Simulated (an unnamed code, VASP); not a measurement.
**MgAl2S4: VASP beside the unnamed code**

One calculation is typed for both programs; each brings its own data sets and cutoff. How far apart do they land? The structure shown is the end of the VASP relaxation below.

Program: the unnamed code. Level of theory: plane waves, with VASP 6.6.1 beside it; single point at PBEsol and band structure at PBEsol. Results are calculated unless marked as measured.

## Step 1: Set-up

The cell holds 7 atoms: 4 S, 2 Al and 1 Mg. Its edges and angles: a = 3.715 Å, b = 3.715 Å, c = 24.038 Å, α = 90.0°, β = 90.0°, γ = 120.0°. It derives from MgAl2S4. As first built, before any earlier steps moved the atoms (in the runner's words): kind sheets cut from a layered crystal; sheets 1. Vacuum lies along c.

As a file:

```
S Al Mg
1.0
     3.71523    0.00000    0.00000
    -1.85762    3.21749    0.00000
     0.00000    0.00000   24.03837
S Al Mg
4 2 1
Cartesian
  1.8576 1.0725 16.5112
  0.0000 2.1450 13.3838
  0.0000 0.0000 10.6545
  1.8576 1.0725 7.5272
  0.0000 2.1450 15.5506
  0.0000 0.0000 8.4878
  1.8576 1.0725 12.0192
```

## Step 2: VASP: relaxation, PBEsol

This run makes the geometry at which the two programs are then compared.

Lines of VASP's logs that name or quote its potential files are left out.

INCAR reads:

```
SYSTEM = MgAl2S4
PREC = Normal
ENCUT = 300
EDIFF = 1E-05
NELM = 120
ISMEAR = 0
SIGMA = 0.05
LREAL = .FALSE.
ALGO = Fast
GGA = PS
NBANDS = 23
LORBIT = 11
LWAVE = .FALSE.
LCHARG = .FALSE.
KPAR = 4
IBRION = 2
NSW = 40
ISIF = 2
EDIFFG = -0.03
POTIM = 0.4
MAXMIX = 40
IDIPOL = 3
LDIPOL = .TRUE.
DIPOL = 0.5 0.5 0.5
```

POSCAR reads:

```
MgAl2S4
1.0
    3.7152318600      0.0000000000      0.0000000000
   -1.8576159300      3.2174851720      0.0000000000
    0.0000000000      0.0000000000     24.0383722454
S Al Mg
4 2 1
Direct
    0.6666666670      0.3333333330      0.6879988410
    0.3333333330      0.6666666670      0.5574561320
    0.0000000000      0.0000000000      0.4425438680
    0.6666666670      0.3333333330      0.3120011590
    0.3333333330      0.6666666670      0.6477432610
    0.0000000000      0.0000000000      0.3522567390
    0.6666666670      0.3333333330      0.5000000000
```

KPOINTS reads:

```
Automatic mesh
0
Gamma
9 9 1
0 0 0
```

The projector-augmented-wave data sets are S, Al and Mg (PBE family, release 64).

The run is started by

```sh
$ mpirun -np 4 vasp_std
```

Numbers of over 12 decimals in the logs are rounded to 6 here.

Output:

```text
[banner, memory and clock lines left out]
running    4 mpi-ranks, on    1 nodes
 distrk:  each k-point on    1 cores,    4 groups
 distr:  one band on    1 cores,    1 groups

 POSCAR found type information on POSCAR S AlMg
 POSCAR found :  3 types and       7 ions
|                                                                             |
|               ----> ADVICE to this user running VASP <----                  |
|                                                                             |
|     You enforced a specific xc type in the INCAR file but a different       |
|     [... a line on the potential file left out ...]
|     I HOPE YOU KNOW WHAT YOU ARE DOING!                                     |
|                                                                             |

 LDA part: xc-table for (Slater+PW92), standard interpolation
 POSCAR, INCAR and KPOINTS ok, starting setup
 FFT: planning ... GRIDC
 FFT: planning ... GRID_SOFT
 FFT: planning ... GRID
 WAVECAR not read
 entering main loop
       N       E                     dE             d eps       ncg     rms          rms(c)
DAV:   1     0.158148048914E+03    0.15815E+03   -0.85364E+03   552   0.689E+02
DAV:   2    -0.157710734188E+02   -0.17392E+03   -0.16731E+03   844   0.171E+02
DAV:   3    -0.363561939828E+02   -0.20585E+02   -0.20445E+02   685   0.638E+01
DAV:   4    -0.370097783298E+02   -0.65358E+00   -0.65243E+00   706   0.140E+01
DAV:   5    -0.370344538525E+02   -0.24676E-01   -0.24672E-01   750   0.265E+00    0.105E+01
RMM:   6    -0.357646748938E+02    0.12698E+01   -0.20385E+00   552   0.532E+00    0.693E+00
RMM:   7    -0.356357365723E+02    0.12894E+00   -0.23825E+00   552   0.562E+00    0.251E+00
RMM:   8    -0.355789917858E+02    0.56745E-01   -0.53967E-01   552   0.307E+00    0.690E-01
RMM:   9    -0.355725746602E+02    0.64171E-02   -0.32556E-02   558   0.100E+00    0.195E-01
RMM:  10    -0.355737245026E+02   -0.11498E-02   -0.11826E-02   586   0.440E-01    0.132E-01
RMM:  11    -0.355736740492E+02    0.50453E-04   -0.20438E-03   554   0.238E-01    0.265E-02
RMM:  12    -0.355737490946E+02   -0.75045E-04   -0.52503E-04   668   0.118E-01    0.409E-02
RMM:  13    -0.355738037345E+02   -0.54640E-04   -0.59834E-05   475   0.370E-02    0.131E-02
RMM:  14    -0.355738703694E+02   -0.66635E-04   -0.50320E-05   459   0.262E-02    0.153E-02
RMM:  15    -0.355739261069E+02   -0.55737E-04   -0.17091E-05   375   0.183E-02    0.127E-02
RMM:  16    -0.355739659397E+02   -0.39833E-04   -0.73237E-06   363   0.122E-02    0.488E-03
RMM:  17    -0.355739783276E+02   -0.12388E-04   -0.21012E-06   315   0.631E-03    0.163E-03
RMM:  18    -0.355739838010E+02   -0.54735E-05   -0.18902E-06   315   0.550E-03
   1 F= -.35573984E+02 E0= -.35573984E+02  d E =-.355740E+02
[...]
2 F= -.35574806E+02 E0= -.35574806E+02  d E =-.822410E-03
[...]
3 F= -.35576135E+02 E0= -.35576135E+02  d E =-.215141E-02
[...]
4 F= -.35576596E+02 E0= -.35576596E+02  d E =-.461243E-03
[...]
5 F= -.35577806E+02 E0= -.35577806E+02  d E =-.167095E-02
 curvature:  -1.61 expect dE=-0.153E-02 dE for cont linesearch -0.747E-03
 ZBRENT: increasing intervall
 opt :   1.7536  next Energy=   -35.579312 (dE=-0.318E-02)
 bond charge predicted
       N       E                     dE             d eps       ncg     rms          rms(c)
DAV:   1    -0.355783101257E+02   -0.50902E-03   -0.19839E-01   580   0.207E+00    0.249E-01
RMM:   2    -0.355792147984E+02   -0.90467E-03   -0.79656E-03   552   0.521E-01    0.167E-01
RMM:   3    -0.355794481772E+02   -0.23338E-03   -0.12160E-03   574   0.220E-01    0.150E-01
RMM:   4    -0.355794114127E+02    0.36765E-04   -0.45267E-04   599   0.114E-01    0.131E-01
RMM:   5    -0.355793759335E+02    0.35479E-04   -0.19212E-04   585   0.639E-02    0.109E-01
RMM:   6    -0.355793745689E+02    0.13647E-05   -0.68190E-05   506   0.376E-02
   6 F= -.35579375E+02 E0= -.35579375E+02  d E =-.323936E-02
 curvature:  -3.24 expect dE=-0.264E-03 dE for cont linesearch -0.225E-03
 trial: gam=-0.02131 g(F)=  0.816E-04 g(S)=  0.000E+00 ort = 0.762E-03 (trialstep = 0.491E+00)
 search vector abs. value=  0.529E-04
 reached required accuracy - stopping structural energy minimisation
```

From OUTCAR (step 2):

```text
ion  position               nearest neighbor table
   1  0.667  0.333  0.688-   5 2.35   5 2.35   5 2.35
   2  0.333  0.667  0.557-   5 2.17   7 2.55   7 2.55   7 2.55
   3  0.000  0.000  0.443-   6 2.17   7 2.55   7 2.55   7 2.55
   4  0.667  0.333  0.312-   6 2.35   6 2.35   6 2.35
   5  0.333  0.667  0.648-   2 2.17   1 2.35   1 2.35   1 2.35
   6  0.000  0.000  0.352-   3 2.17   4 2.35   4 2.35   4 2.35
   7  0.667  0.333  0.500-   2 2.55   3 2.55   2 2.55   3 2.55   3 2.55   2 2.55

  LATTYP: Found a hexagonal cell.
 ALAT       =     3.7152318600
 C/A-ratio  =     6.4702212813

 Subroutine GETGRP returns: Found 12 space group operations
 (whereof  6 operations were pure point group operations)

The static configuration has the point symmetry C_3v.
 The point group associated with its full space group is D_3d.

 Found     12 irreducible k-points:

   k-points           NKPTS =     12   k-points in BZ     NKDIM =     12   number of bands    NBANDS=     23

   dimension x,y,z NGX =    16 NGY =   16 NGZ =  108
   dimension x,y,z NGXF=    32 NGYF=   32 NGZF=  216

   ENCUT  =  300.0 eV  22.05 Ry    4.70 a.u.   5.25  5.25 33.95*2*pi/ulx,y,z

   NELECT =      32.0000    total number of electrons

 k-points in reciprocal lattice and weights: Automatic mesh
   0.00000000  0.00000000  0.00000000       0.012
   0.11111111  0.00000000  0.00000000       0.074
   0.22222222 -0.00000000  0.00000000       0.074
   0.33333333 -0.00000000  0.00000000       0.074
   0.44444444 -0.00000000  0.00000000       0.074
   0.11111111  0.11111111  0.00000000       0.074
   0.22222222  0.11111111  0.00000000       0.148
   0.33333333  0.11111111  0.00000000       0.148
   0.44444444  0.11111111  0.00000000       0.074
   0.22222222  0.22222222  0.00000000       0.074
   0.33333333  0.22222222  0.00000000       0.148
   0.33333333  0.33333333  0.00000000       0.025

 dipolmoment           0.000000      0.000000     -0.000002 electrons x Angstroem

 average (electrostatic) potential at core
       1 -92.2581       2 -90.7410       3 -90.7410       4 -92.2581       5 -81.1105
       6 -81.1105       7 -40.6070

 E-fermi :  -0.5239

 k-point     1 :       0.0000    0.0000    0.0000
  band No.  band energies     occupation
    ...
     12      -2.3045      2.00000
     13      -1.2031      2.00000
     14      -1.2031      2.00000
     15      -0.7724      2.00000
     16      -0.7723      2.00000
     17       1.2682      0.00000
     18       1.5032      0.00000
     19       3.6889      0.00000
     20       4.0101      0.00000
     21       4.0846      0.00000
    ...

 k-point     2 :       0.1111    0.0000    0.0000
  band No.  band energies     occupation
    ...
     12      -2.2975      2.00000
     13      -1.6829      2.00000
     14      -1.3366      2.00000
     15      -1.1880      2.00000
     16      -0.8109      2.00000
     17       1.8690      0.00000
     18       2.0675      0.00000
     19       3.6294      0.00000
     20       3.7237      0.00000
     21       4.1406      0.00000
    ...

 k-point     3 :       0.2222   -0.0000    0.0000
  band No.  band energies     occupation
    ...
     12      -2.6450      2.00000
     13      -2.3358      2.00000
     14      -1.8985      2.00000
     15      -1.6218      2.00000
     16      -0.9443      2.00000
     17       2.1627      0.00000
     18       2.2600      0.00000
     19       3.4839      0.00000
     20       3.8690      0.00000
     21       4.5609      0.00000
    ...

  Total       -1.6884702     -1.6884702     -0.6773899      0.0000000      0.0000000      0.0000000
  in kB       -9.4144826     -9.4144826     -3.7769548      0.0000000      0.0000000      0.0000000
  external PRESSURE =      -7.5353067 kB  Pullay stress =       0.0000000 kB

  energy-cutoff  :      300.00
  volume of cell :      287.35
      direct lattice vectors                 reciprocal lattice vectors
     3.715231860  0.000000000  0.000000000     0.269162205  0.155400872  0.000000000
    -1.857615930  3.217485172  0.000000000     0.000000000  0.310801743  0.000000000
     0.000000000  0.000000000 24.038372245     0.000000000  0.000000000  0.041600155

 POSITION                                       TOTAL-FORCE (eV/Angst)
 -----------------------------------------------------------------------------------
      1.85762      1.07250     16.51116         0.000000      0.000000     -0.018226
     -0.00000      2.14499     13.38383        -0.000000     -0.000000     -0.020336
      3.71523      0.00000     10.65455         0.000000     -0.000000      0.020336
      1.85762      1.07250      7.52722        -0.000000     -0.000000      0.018226
     -0.00000      2.14499     15.55061         0.000000     -0.000000     -0.017638
     -1.85762      3.21749      8.48777        -0.000000      0.000000      0.017638
      1.85762      1.07250     12.01919         0.000000     -0.000000     -0.000000
 -----------------------------------------------------------------------------------
    total drift:                                0.000029     -0.000015      0.000028

  FREE ENERGIE OF THE ION-ELECTRON SYSTEM (eV)
  ---------------------------------------------------
  free  energy   TOTEN  =       -35.5793745689 eV

  energy  without entropy=      -35.5793745689  energy(sigma->0) =      -35.57937457

 reached required accuracy - stopping structural energy minimisation

 vacuum level on the upper side and lower side of the slab         4.276         4.278

 total charge
# of ion       s       p       d       tot
------------------------------------------
    1        1.320   2.427   0.000   3.747
    2        1.312   2.496   0.000   3.807
    3        1.312   2.496   0.000   3.807
    4        1.320   2.427   0.000   3.747
    5        0.375   0.359   0.000   0.734
    6        0.375   0.359   0.000   0.734
    7        0.145   0.144   0.045   0.334
--------------------------------------------------
tot          6.160  10.708   0.045  16.912

[... 3 further parts left out ...]
```

CONTCAR:

```
MgAl2S4
   1.00000000000000
     3.7152318599999998    0.0000000000000000    0.0000000000000000
    -1.8576159299999999    3.2174851719999999    0.0000000000000000
     0.0000000000000000    0.0000000000000000   24.0383722454000015
  S               Al              Mg
     4     2     1
Direct
     0.6666666670000012    0.3333333329999988    0.6868666733613412
     0.3333333329999988    0.6666666670000012    0.5567691907491783
     1.0000000000000000    0.0000000000000000    0.4432308092508217
     0.6666666670000012    0.3333333329999988    0.3131333266386588
     0.3333333329999988    0.6666666670000012    0.6469076187338961
     0.0000000000000000    1.0000000000000000    0.3530923812661039
     0.6666666670000012    0.3333333329999988    0.5000000000000000
```

## Step 3: unnamed code: single point, PBEsol

The unnamed code runs on its default PAW (the set named soft_2) files.

The same cell, functional, mesh and smearing now go to the unnamed code, which takes its cutoff from its data sets.

input.yaml reads:

```yaml
crystal:
  lattice:
    - [3.71523186, 0.0, 0.0]
    - [-1.85761593, 3.21748517, 0.0]
    - [0.0, 0.0, 24.03837225]
  atoms:
    - { symbol: S, position: [0.66666667, 0.33333333, 0.68686667] }
    - { symbol: S, position: [0.33333333, 0.66666667, 0.55676919] }
    - { symbol: S, position: [0.0, 0.0, 0.44323081] }
    - { symbol: S, position: [0.66666667, 0.33333333, 0.31313333] }
    - { symbol: Al, position: [0.33333333, 0.66666667, 0.64690762] }
    - { symbol: Al, position: [0.0, 0.0, 0.35309238] }
    - { symbol: Mg, position: [0.66666667, 0.33333333, 0.5] }
hamiltonian:
  xc: pbesol
  pseudopotentials: { kind: paw }
kpoints:
  mp_grid: { grid: [9, 9, 1] }
scf:
  occupations: { method: gaussian, width: 0.05 }
  n_extra_bands: 5
efield:
  axis: 3
  dipole_correction: true
  ramp_width: 0.04
output:
  forces: true
  eigenvalues: true
```

The run is started by

```sh
$ dft run input.yaml --threads 4 --pin off --max-ram 9216MiB --backend cpu --events-out ev --progress --plain --runs-dir out
```

Output:

```text
scf.n_extra_bands = 5 over 20 filled bands (N_el = 40.0): the run solves 25 bands
Engine: dft, x86_64-unknown-linux-gnu
Pseudopotentials: kind: paw
Pseudopotential: S, paw, valence charge 6, recommended cutoff 420 eV (normal), S.paw
Pseudopotential: Al, paw, valence charge 3, recommended cutoff 420 eV (normal), Al.paw
Pseudopotential: Mg, paw, valence charge 10, recommended cutoff 420 eV (normal), Mg.paw
Functional definition: PBEsol
  exchange = pbesol_x
  correlation = pbesol_c
Crystal: 7 atoms, lattice volume = 287.348 Å³
Basis set: ecut = 420 eV, 5649 PW (Γ), exchange–correlation on 50×50×324 points (8 copies of the dense FFT grid, shifted against one another)
Bands: 25, of which v1, the nominal top of the filled ones, is band 20 counted from 1 (19 counted from 0)
Symmetry: 6 space group operations
k-points: 12 of 81 (time reversal used)
Non-local potential: S, projectors of the file, l = 0: 2, l = 1: 2, l = 2: 2
Non-local potential: Al, projectors of the file, l = 0: 2, l = 1: 2, l = 2: 1
Non-local potential: Mg, projectors of the file, l = 0: 3, l = 1: 2, l = 2: 1
PAW form: soft (Blöchl's): semilocal exchange-correlation on the pseudo side does not see the compensation charge
PAW frozen core: S, regenerated for the run's functional, and the local potential with it (the file was generated under x = pbe(κ = 0.804, μ = 0.219515), c = pbe(β = 0.066725))
PAW frozen core: Al, regenerated for the run's functional, and the local potential with it (the file was generated under x = pbe(κ = 0.804, μ = 0.219515), c = pbe(β = 0.066725))
PAW frozen core: Mg, regenerated for the run's functional, and the local potential with it (the file was generated under x = pbe(κ = 0.804, μ = 0.219515), c = pbe(β = 0.066725))
PAW one-centre angular grid: S, 110 points (default); XC on 64 Gauss nodes
PAW one-centre angular grid: Al, 110 points (default); XC on 64 Gauss nodes
PAW one-centre angular grid: Mg, 110 points (default); XC on 64 Gauss nodes
Initial density: superposition of atomic densities (neutral atoms: chi_scale 0, normalization atom), corrected by the library's trained network
Initial wavefunctions: pseudopotential atomic-orbital guess
Functional: x = pbesol(κ = 0.804, μ = 0.123457), c = pbesol(β = 0.046)
SCF iter   1: F=—  HF=-6508.906463 eV  |F-HF|=—  |Δ(HF+E_count)|=         —  Δρ=2.71e-3  dr2=3.48e-2  ethr=1.77e-3  p=0.000 e·Å  D=1.75e-13 V/Å  ΔV_dip=-0.00 eV  dr2_dipole=3.33e-7  V_vac-E_F(+/−)=4.19/4.20 eV  ⟨swp⟩=9.3  Hψ=1883  notcnv=0
efield: sawtooth ramp at fractional position 0.9800 (placed from the atoms, in the widest stretch of the axis that holds none; the zero of the levels goes with the place), width 0.0400; the density the first Hamiltonian is built on has a dipole p = 0.000 e·Å; the dipole correction subtracts the counter field D = 1.75e-13 V/Å, which shifts the + side's vacuum level by -0.00 eV against the − side's; the planar-averaged density in the ramp window peaks in size at 2.2e-5 e/Å³
preconditioner: auto → Resta (q_TF=auto, 1.964 Å⁻¹)  ε∞=2.8  [insulator: Δε(μ)=1.952 eV  Ē_g=9.209 eV  σ=0.050 eV  W_gap=1.00  n_scr=20 (ndim 8)  ℏωp=12.4 eV  f_vac=0.482  D(μ)=0.00/eV (n_scr^D=0)  ε∞_Penn≈2.8  vacuum switching on, ρ_ref=6.2e-3 e/Å³]
SCF iter   2: F=—  HF=-6508.897498 eV  |F-HF|=—  |Δ(HF+E_count)|=   8.97e-3  Δρ=1.04e-3  dr2=4.23e-3  ethr=8.71e-5  p=0.000 e·Å  D=1.18e-4 V/Å  ΔV_dip=-0.00 eV  dr2_dipole=4.79e-7  V_vac-E_F(+/−)=4.30/4.30 eV  ⟨swp⟩=2.2  Hψ=542  notcnv=0  defer=9
SCF iter   3: F=—  HF=-6508.897606 eV  |F-HF|=—  |Δ(HF+E_count)|=   1.08e-4  Δρ=2.87e-4  dr2=2.65e-4  ethr=1.06e-5  p=-0.000 e·Å  D=-1.45e-4 V/Å  ΔV_dip=0.00 eV  dr2_dipole=8.86e-7  V_vac-E_F(+/−)=4.38/4.38 eV  ⟨swp⟩=2.2  Hψ=469  notcnv=0  defer=10
SCF iter   4: F=—  HF=-6508.897837 eV  |F-HF|=—  |Δ(HF+E_count)|=   2.31e-4  Δρ=8.63e-5  dr2=8.95e-5  ethr=6.62e-7  p=0.000 e·Å  D=2.46e-4 V/Å  ΔV_dip=-0.01 eV  dr2_dipole=2.57e-6  V_vac-E_F(+/−)=4.39/4.40 eV  ⟨swp⟩=2.1  Hψ=466  notcnv=0  defer=10
SCF iter   5: F=—  HF=-6508.897802 eV  |F-HF|=—  |Δ(HF+E_count)|=   3.47e-5  Δρ=2.71e-5  dr2=2.92e-6  ethr=2.24e-7  p=-0.000 e·Å  D=-5.33e-5 V/Å  ΔV_dip=0.00 eV  dr2_dipole=1.21e-7  V_vac-E_F(+/−)=4.41/4.40 eV  ⟨swp⟩=2.0  Hψ=380  notcnv=0  defer=9
SCF iter   6: F=—  HF=-6508.897805 eV  |F-HF|=—  |Δ(HF+E_count)|=   2.43e-6  Δρ=1.07e-5  dr2=7.18e-7  ethr=7.29e-9  p=0.000 e·Å  D=4.78e-5 V/Å  ΔV_dip=-0.00 eV  dr2_dipole=9.79e-8  V_vac-E_F(+/−)=4.41/4.41 eV  ⟨swp⟩=2.0  Hψ=452  notcnv=0  defer=9
SCF iter   7: F=-6508.897805 eV  HF=-6508.897805 eV  |F-HF|=5.25e-9  |Δ(HF+E_count)|=   1.76e-7  Δρ=2.90e-6  dr2=5.75e-8  ethr=2.50e-10  p=-0.000 e·Å  D=-1.92e-5 V/Å  ΔV_dip=0.00 eV  dr2_dipole=1.63e-8  V_vac-E_F(+/−)=4.41/4.41 eV  ⟨swp⟩=12.2  Hψ=1643  notcnv=0
SCF 1 converged in 7 iterations: F = -6508.897805 eV  dr2 = 5.75e-8
  greatest PAW one-centre occupation: 1.000 electrons in one spin orbital (limit 2), on the Mg atom at site 6 (counted from 0), in its partial waves of l = 0
SCF converged after 7 iterations
Free energy (F): -6508.897805 eV
Harris-Foulkes:  -6508.897805 eV  (|F-HF|=5.25e-9)
Internal energy: -6508.897805 eV  (E = F + TS)
E sigma→0 (E₀):  -6508.897805 eV
Fermi energy:    0.804705 eV
Dipole field:    D = 0.000124 V/Å  (p = 0.000197 e·Å, saw-weighted, corrected)
Work function:   Φ+ = 4.4056 eV   Φ− = 4.4086 eV
Levels:          The Fermi level and band energies are counted from a zero that moves with the ramp; work functions are not
--- Per-component energies (eV) ---
  E_band       = -572.913631
  E_kinetic    = 552.038629
  E_local      = -18488.519545  (includes V_loc(G=0)·N_el)
  E_nonlocal   = 229.807159
  E_hartree    = 8817.183158
  E_xc         = -493.235847
  E_vxc        = -446.676562  (∫ρ·V_xc dr)
  E_paw        = -3527.466689  (= ΣΔE_a)
  E_vpaw       = -53.941506  (= ΣTr[D̂ρ^β])
  E_aug_tail   = 0.000002  (compensation charges beyond the density's cutoff)
  E_efield     = 0.000000  (sawtooth field / dipole correction)
  E_vefield    = 0.000000  (∫n·V_field dr)
  E_ewald      = 6400.950391
  E_core_change = 0.344938  (= ΣΔE_core)
  E_smearing   = -0.000000  (= −TS)
  E_closure    = -0.000000  (closes the sum)
  Σ components = -6508.897805   (vs F -6508.897805, Δ=0.00e0)
--- Forces (eV/Å), atoms counted from 1 ---
  atom   1  S      0.00000000     0.00000000    -0.03439952
  atom   2  S      0.00000000     0.00000000    -0.00681105
  atom   3  S      0.00000000     0.00000000     0.00636259
  atom   4  S      0.00000000    -0.00000000     0.03430585
  atom   5  Al     0.00000000    -0.00000000    -0.01963457
  atom   6  Al    -0.00000000     0.00000000     0.01991555
  atom   7  Mg     0.00000000     0.00000000     0.00014098
  max |Σ_I F_I| component: 1.20e-4 eV/Å
--- Band table (eV; the first three rows and the last of 12) ---
  k-point 0: bands = [... 16 lower, -0.6383, -0.6383, -0.2092, -0.2092, 1.8177, 2.0545, 4.2494, 4.5689, ... 1 higher]
  k-point 1: bands = [... 16 lower, -1.1174, -0.7713, -0.6238, -0.2475, 2.4184, 2.6181, 4.1685, 4.2647, ... 1 higher]
  k-point 2: bands = [... 16 lower, -1.7749, -1.3322, -1.0555, -0.3804, 2.7088, 2.8065, 4.0298, 4.4153, ... 1 higher]
  k-point 11: bands = [... 16 lower, -2.4048, -2.0179, -2.0179, -1.6864, 3.3791, 3.3793, 4.4381, 4.4384, ... 1 higher]
```

Wall time 1.9 s (4 threads of Intel Xeon Platinum 8488C (Sapphire Rapids), shared host); peak memory 0.59 GiB; 6.7 s of CPU time.

(Part 1 of 2 ends here.)

[Lines on the potential files, build, host, timing and source positions are cut from VASP's logs without a mark.]

[Logs are printed without paths, hosts, clocks, repeated set-up lines and the standing remarks that a program may print on its own settings, such as how far it seeks lower states.]

[Hosts, paths, dates, database ids (printed as entryN), source tags and the programs' standing remarks are cut or masked in the printed files.]
